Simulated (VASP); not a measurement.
# MgAu3 (Pm-3m) in VASP: further runs

The runs below take MgAu3 through single point, relaxation of cell and atoms, with PBEsol.

Program: VASP 6.6.1. These are calculated values, not measurements. Logs are shortened: lines on timing, memory, paths and dates and some standing lists are left out, and cuts for length are marked.

### 1 The cell of the first run

The structure is cubic, space group Pm-3m (No. 221). Conventional cell: a = 4.075 Å, b = 4.075 Å, c = 4.075 Å, α = 90.00°, β = 90.00°, γ = 90.00°. Mg (site symmetry m-3m) has 12 Au at 2.88 Å within 3.8 Å. Au (site symmetry 4/mmm) has 4 Mg at 2.88 Å and 8 Au at 2.88 Å within 3.8 Å.

### 2 Single point, PBEsol

File INCAR:

```
SYSTEM = MgAu3
  PREC = Accurate
  ENCUT = 520
  EDIFF = 1E-7
  ISMEAR = -1
  SIGMA = 0.1
  LREAL = .False.
  LASPH = .True.
  NELM = 60
  ALGO = Normal
  ISIF = 2
  LWAVE = .False.
  LCHARG = .False.
  GGA = PS
  NBANDS = 26
```

File KPOINTS:

```
Automatic mesh
0
Gamma
  11 11 11
  0 0 0
```

File POSCAR:

```
MgAu3
1.0
    4.0745822417      0.0000000000      0.0000000000
    0.0000000000      4.0745822417      0.0000000000
    0.0000000000      0.0000000000      4.0745822417
Mg Au
1 3
Direct
    0.0000000000      0.0000000000      0.0000000000
    0.5000000000      0.5000000000      0.0000000000
    0.5000000000      0.0000000000      0.5000000000
    0.0000000000      0.5000000000      0.5000000000
```

Potentials or basis: VASP PAW PBE potentials, release 64 (Mg, Au).

Launch:

```console
$ cat potpaw_PBE.64/Mg/POTCAR potpaw_PBE.64/Au/POTCAR > POTCAR
$ mpirun -np 1 vasp_std > vasp.out
```

OUTCAR:

```text
SYSTEM = MgAu3
   PREC = Accurate
   ENCUT = 520
   EDIFF = 1E-7
   ISMEAR = -1
   LREAL = .False.
   LASPH = .True.
   NELM = 60
   ISIF = 2
   GGA = PS

 ion  position               nearest neighbor table
   1  0.000  0.000  0.000-   2 2.88   3 2.88   4 2.88   3 2.88   4 2.88   2 2.88   4 2.88   4 2.88
                             2 2.88   3 2.88   3 2.88   2 2.88
   2  0.500  0.500  0.000-   1 2.88   3 2.88   4 2.88   3 2.88   4 2.88   1 2.88   3 2.88   3 2.88
                             1 2.88   4 2.88   4 2.88   1 2.88
   3  0.500  0.000  0.500-   1 2.88   2 2.88   4 2.88   1 2.88   2 2.88   2 2.88   4 2.88   2 2.88
                             1 2.88   4 2.88   1 2.88   4 2.88
   4  0.000  0.500  0.500-   1 2.88   2 2.88   3 2.88   1 2.88   2 2.88   1 2.88   3 2.88   1 2.88
                             2 2.88   3 2.88   2 2.88   3 2.88

  LATTYP: Found a simple cubic cell.
 ALAT       =     4.0745822417

  Lattice vectors:

 A1 = (   4.0745822417,   0.0000000000,   0.0000000000)
 A2 = (   0.0000000000,   4.0745822417,   0.0000000000)
 A3 = (   0.0000000000,   0.0000000000,   4.0745822417)

Analysis of symmetry for initial positions (statically):
=====================================================================
 Subroutine PRICEL returns:
 Original cell was already a primitive cell.

 Routine SETGRP: Setting up the symmetry group for a
 simple cubic supercell.

 Subroutine GETGRP returns: Found 48 space group operations
 (whereof 48 operations were pure point group operations)
 out of a pool of 48 trial point group operations.

The static configuration has the point symmetry O_h .

Analysis of symmetry for dynamics (positions and initial velocities):
=====================================================================
 Subroutine PRICEL returns:
 Original cell was already a primitive cell.

 Routine SETGRP: Setting up the symmetry group for a
 simple cubic supercell.

 Subroutine GETGRP returns: Found 48 space group operations
 (whereof 48 operations were pure point group operations)
 out of a pool of 48 trial point group operations.

The dynamic configuration has the point symmetry O_h .

 Subroutine INISYM returns: Found 48 space group operations
 (whereof 48 operations are pure point group operations),
 and found     1 'primitive' translations

----------------------------------------------------------------------------------------

                                     Primitive cell

  volume of cell :      67.6471

  direct lattice vectors                    reciprocal lattice vectors
     4.074582242  0.000000000  0.000000000     0.245423933  0.000000000  0.000000000
     0.000000000  4.074582242  0.000000000     0.000000000  0.245423933  0.000000000
     0.000000000  0.000000000  4.074582242     0.000000000  0.000000000  0.245423933

  length of vectors
     4.074582242  4.074582242  4.074582242     0.245423933  0.245423933  0.245423933

  position of ions in fractional coordinates (direct lattice)
     0.000000000  0.000000000  0.000000000
     0.500000000  0.500000000  0.000000000
     0.500000000  0.000000000  0.500000000
     0.000000000  0.500000000  0.500000000

  ion indices of the primitive-cell ions
   primitive index   ion index
                 1           1
                 2           2
                 3           3
                 4           4

----------------------------------------------------------------------------------------

 KPOINTS: Automatic mesh

Automatic generation of k-mesh.
 Grid dimensions read from file:
 generate k-points for:   11   11   11

 Generating k-lattice:

  Cartesian coordinates                     Fractional coordinates (reciprocal lattice)
     0.022311267  0.000000000  0.000000000     0.090909091  0.000000000  0.000000000
     0.000000000  0.022311267  0.000000000     0.000000000  0.090909091  0.000000000
     0.000000000  0.000000000  0.022311267     0.000000000  0.000000000  0.090909091

  Length of vectors
     0.022311267  0.022311267  0.022311267

  Shift w.r.t. Gamma in fractional coordinates (k-lattice)
     0.000000000  0.000000000  0.000000000

 Subroutine IBZKPT returns following result:
 ===========================================

 Found     56 irreducible k-points:

 Following reciprocal coordinates:
            Coordinates               Weight
  0.000000  0.000000  0.000000      1.000000
  0.090909  0.000000  0.000000      6.000000
  0.181818  0.000000  0.000000      6.000000
  0.272727  0.000000  0.000000      6.000000
  0.363636  0.000000  0.000000      6.000000
  0.454545  0.000000  0.000000      6.000000
[... 16 lines left out ...]
  0.181818  0.090909  0.090909     24.000000
  0.272727  0.090909  0.090909     24.000000
 [... further k-points ...]
   k-points           NKPTS =     56   k-points in BZ     NKDIM =     56   number of bands    NBANDS=     26
   number of dos      NEDOS =    301   number of ions     NIONS =      4
   total plane-waves  NPLWV =  27000
   dimension x,y,z NGX =    30 NGY =   30 NGZ =   30
   dimension x,y,z NGXF=    60 NGYF=   60 NGZF=   60
   ions per type =               1   3
   NGX,Y,Z   is equivalent  to a cutoff of  12.24, 12.24, 12.24 a.u.
   NGXF,Y,Z  is equivalent  to a cutoff of  24.48, 24.48, 24.48 a.u.
 SYSTEM =  MgAu3
   PREC   = accura    normal or accurate (medium, high low for compatibility)
   ISTART =      0    job   : 0-new  1-cont  2-samecut
   ICHARG =      2    charge: 1-file 2-atom 10-const
   ISPIN  =      1    spin polarized calculation?
   LNONCOLLINEAR =      F non collinear calculations
   LSORBIT =      F    spin-orbit coupling
   LASPH  =      T    aspherical Exc in radial PAW
   ENCUT  =  520.0 eV  38.22 Ry    6.18 a.u.   7.58  7.58  7.58*2*pi/ulx,y,z
   NELM   =     60;   NELMIN=  2; NELMDL= -5     # of ELM steps
   EDIFF  = 0.1E-06   stopping-criterion for ELM
   LREAL  =      F    real-space projection
   EDIFFG = 0.1E-05   stopping-criterion for IOM
   NSW    =      0    number of steps for IOM
   IBRION =     -1    ionic relax: 0-MD 1-quasi-New 2-CG
   NFREE  =      0    steps in history (QN), initial steepest desc. (CG)
   ISIF   =      2    stress and relaxation
   ISYM   =      2    0-nonsym 1-usesym 2-fastsym
   POTIM  = 0.5000    time-step for ionic-motion
   TEBEG  =    0.0;   TEEND  =   0.0 temperature during run
   PSTRESS=    0.0 pullay stress
   NELECT =      35.0000    total number of electrons
   NUPDOWN=      -1.0000    fix difference up-down
   EMIN   =  10.00;   EMAX   =-10.00  energy-range for DOS
   EFERMI =   0.00;   METHOD = LEGACY
   ISMEAR =    -1;   SIGMA  =   0.10  broadening in eV -4-tet -1-fermi 0-gaus
   EFERMI_NEDOS =   21; number of points for ismear=-14 and -15
   IALGO  =     38    algorithm
   IMIX   =      4    mixing-type and parameters
     AMIX     =   0.40;   BMIX     =  1.00
     AMIX_MAG =   1.60;   BMIX_MAG =  1.00
  volume/ion in A,a.u.               =      16.91       114.13
  Fermi-wavevector in a.u.,A,eV,Ry     =   1.314259  2.483590 23.501041  1.727278
  Thomas-Fermi vector in A             =   2.444525
   LORBIT       =      0    0 simple, 1 ext, 2 COOP (PROOUT), +10 PAW based schemes
   GGA     = PS    functional components
   LHFCALC =     F    Hartree Fock is set to
   AEXX    =    0.0000 exact exchange contribution
   IVDW    =     0    specifies the selected vdW correction
   LEPSILON=     F    determine dielectric tensor
   LRPA    =     F    only Hartree local field effects (RPA)
 non-spin polarized calculation
  energy-cutoff  :      520.00
  volume of cell :       67.65
 maximum number of plane-waves:      1839
   NGX = 15   NGY = 15   NGZ = 15

 number of electron      34.9999988 magnetization

 Free energy of the ion-electron system (eV)
  ---------------------------------------------------
  ext. energy  EPLUGINS =         0.00000000
  ---------------------------------------------------
  free energy    TOTEN  =       -15.14647414 eV

  energy without entropy =      -15.11282226  energy(sigma->0) =      -15.12964820

 E-fermi :   8.3298     XC(G=0): -12.0807

 val. band max:        8.2671808079   @ k =   0.1818   0.1818   0.0909
 cond. band min:       8.3491242451   @ k =   0.1818   0.1818   0.1818
 fundamental gap:      0.0819434372
 Fermi energy:         8.3297770756

 k-point     1 :       0.0000    0.0000    0.0000
  band No.  band energies     occupation
      1      -1.5010      2.00000
      2       1.0494      2.00000
      3       1.7867      2.00000
      4       1.7867      2.00000
      5       1.7867      2.00000
      6       1.8763      2.00000
[... 18 lines left out ...]
     25      17.3942      0.00000
     26      18.3084      0.00000

 k-point     2 :       0.0909    0.0000    0.0000
  band No.  band energies     occupation
      1      -1.4096      2.00000
      2       1.1026      2.00000
      3       1.8080      2.00000
      4       1.8302      2.00000
      5       1.8302      2.00000
      6       1.8783      2.00000
[... 18 lines left out ...]
     25      17.3660      0.00000
     26      17.7278      0.00000

 k-point     3 :       0.1818    0.0000    0.0000
  band No.  band energies     occupation
      1      -1.1405      2.00000
      2       1.2537      2.00000
      3       1.8680      2.00000
      4       1.8780      2.00000
      5       1.9589      2.00000
      6       1.9589      2.00000
[... 18 lines left out ...]
     25      16.8607      0.00000
     26      17.3034      0.00000

 k-point     4 :       0.2727    0.0000    0.0000
  band No.  band energies     occupation
      1      -0.7118      2.00000
      2       1.4724      2.00000
      3       1.8565      2.00000
      4       1.9538      2.00000
      5       2.1655      2.00000
      6       2.1655      2.00000
[... 18 lines left out ...]
     25      17.1713      0.00000
     26      17.9645      0.00000
[... 496 lines left out ...]
      1      -1.2300      2.00000
      2       1.2076      2.00000
      3       1.8372      2.00000
      4       1.8990      2.00000
      5       1.8990      2.00000
      6       2.0058      2.00000
[... 18 lines left out ...]
     25      16.9440      0.00000
     26      18.0184      0.00000

 k-point    23 :       0.1818    0.0909    0.0909
  band No.  band energies     occupation
      1      -0.9672      2.00000
      2       1.3558      2.00000
      3       1.8947      2.00000
      4       1.9461      2.00000
      5       2.0046      2.00000
      6       2.0897      2.00000
[... 18 lines left out ...]
     25      17.2699      0.00000
     26      18.1606      0.00000

 k-point    24 :       0.2727    0.0909    0.0909
  band No.  band energies     occupation
      1      -0.5486      2.00000
      2       1.5714      2.00000
      3       1.9374      2.00000
      4       1.9934      2.00000
      5       2.1981      2.00000
      6       2.2584      2.00000
[... 18 lines left out ...]
     25      17.6012      0.00000
     26      17.7658      0.00000

 [... further k-points ...]
[... 5 lines left out ...]
  --------------------------------------------------------------------------------------
  -------------------------------------------------------------------------------------
  Total       -0.1282124     -0.1282124     -0.1282124     -0.0000000     -0.0000000     -0.0000000
  in kB       -3.0366263     -3.0366263     -3.0366263     -0.0000000     -0.0000000     -0.0000000
  external PRESSURE =      -3.0366263 kB  Pullay stress =       0.0000000 kB

 VOLUME and BASIS-vectors are now :
 -----------------------------------------------------------------------------
  energy-cutoff  :      520.00
  volume of cell :       67.65
      direct lattice vectors                 reciprocal lattice vectors
     4.074582242  0.000000000  0.000000000     0.245423933  0.000000000  0.000000000
     0.000000000  4.074582242  0.000000000     0.000000000  0.245423933  0.000000000
     0.000000000  0.000000000  4.074582242     0.000000000  0.000000000  0.245423933

 POSITION                                       TOTAL-FORCE (eV/Angst)
 -----------------------------------------------------------------------------------
      0.00000      0.00000      0.00000         0.000000      0.000000      0.000000
      2.03729      2.03729      0.00000         0.000000      0.000000      0.000000
      2.03729      0.00000      2.03729         0.000000      0.000000      0.000000
      0.00000      2.03729      2.03729         0.000000      0.000000      0.000000
 -----------------------------------------------------------------------------------
    total drift:                                0.000000      0.000000     -0.000000

  FREE ENERGIE OF THE ION-ELECTRON SYSTEM (eV)
  ---------------------------------------------------
  free  energy   TOTEN  =       -15.1464741427 eV

  energy  without entropy=      -15.1128222647  energy(sigma->0) =      -15.12964820
```

It took 59 s on 1 thread of Intel Xeon Platinum 8488C (Sapphire Rapids), shared host; peak memory 0.22 GiB.

What came out:

```
Free energy            : -15.1465 eV
Pressure               : -0.3 GPa
Band gap on the k mesh : zero (an odd number of electrons rules out a gap without spin polarisation)
```

Levels at points of the mesh, in eV from the Fermi level:
| k point | band 14 | band 15 | band 16 | band 17 | band 18 | band 19 | band 20 | band 21 |
| --- | --- | --- | --- | --- | --- | --- | --- | --- |
| (0.00, 0.00, 0.00) | -2.01 | -2.01 | -2.01 | 0.45 | 0.45 | 0.45 | 4.21 | 4.21 |

Caveat: the PAW data sets were made with another functional, which shifts forces and pressure a little; spin-orbit coupling is left out, which moves the levels of the heavy elements.

### 3 Relaxation of cell and atoms, PBEsol

This run uses another cell than the first one, of 17.31 Å³/atom.

File INCAR:

```
PREC = Accurate
ENCUT = 600
EDIFF = 1E-6
ISMEAR = -1
SIGMA = 0.1
LREAL = F
LASPH = T
NELM = 80
ALGO = Normal
ISIF = 3
LWAVE = F
LCHARG = F
GGA = PS
IBRION = 2
NSW = 60
EDIFFG = -0.01
```

File KPOINTS:

```
Automatic mesh
0
Gamma
  11 11 11
```

File POSCAR:

```
MgAu3
1.0
    4.1065273200      0.0000000000      0.0000000000
    0.0000000000      4.1065273200      0.0000000000
    0.0000000000      0.0000000000      4.1065273200
Mg Au
1 3
Direct
    0.0000000000      0.0000000000      0.0000000000
    0.5000000000      0.5000000000      0.0000000000
    0.5000000000      0.0000000000      0.5000000000
    0.0000000000      0.5000000000      0.5000000000
```

Potentials or basis: VASP PAW PBE potentials, release 64 (Mg, Au).

Launch:

```console
$ cat potpaw_PBE.64/Mg/POTCAR potpaw_PBE.64/Au/POTCAR > POTCAR
$ mpirun -np 1 vasp_std > vasp.out
```

It took 2.2 min on 1 thread of Intel Xeon Platinum 8488C (Sapphire Rapids), shared host; peak memory 0.27 GiB.

It converged, with:

```yaml
Free_energy: -15.1466 eV
Relaxed_volume: 16.89 Å³/atom
Relaxed_cell: a = 4.073 Å, b = 4.073 Å, c = 4.073 Å, α = 90.00°, β = 90.00°, γ = 90.00°
Space_group_after_relaxing_to_0.1_Å: Pm-3m (No. 221)
Energy_gained_by_relaxing: 4.4 meV/atom
Ionic_steps: 3
Pressure_after_relaxing: 0.0 GPa
Band_gap_on_the_k_mesh: zero (an odd number of electrons rules out a gap without spin polarisation)
```

The path:
```csv
step,energy change (eV),largest force (eV/Å),pressure (GPa),volume (Å³)
1,0.0000,0.0000,-3.22,69.25
2,0.0019,0.0000,3.74,65.82
3,-0.0176,0.0000,-0.03,67.55
```

Final structure:
```
CELL_PARAMETERS angstrom
4.07257 0.00000 0.00000
0.00000 4.07257 0.00000
0.00000 0.00000 4.07257
ATOMIC_POSITIONS crystal
Mg 0.00000 0.00000 0.00000
Au 0.50000 0.50000 0.00000
Au 0.50000 0.00000 0.50000
Au 0.00000 0.50000 0.50000
```

Levels at points of the mesh, in eV from the Fermi level:
| k point | band 14 | band 15 | band 16 | band 17 | band 18 | band 19 | band 20 | band 21 |
| --- | --- | --- | --- | --- | --- | --- | --- | --- |
| (0.00, 0.00, 0.00) | -2.01 | -2.01 | -2.01 | 0.45 | 0.45 | 0.45 | 4.22 | 4.22 |

Caveat: the PAW data sets were made with another functional, which shifts forces and pressure a little; spin-orbit coupling is left out, which moves the levels of the heavy elements.

The gap in the log of VASP goes by the Fermi energy; the results here count the filled bands.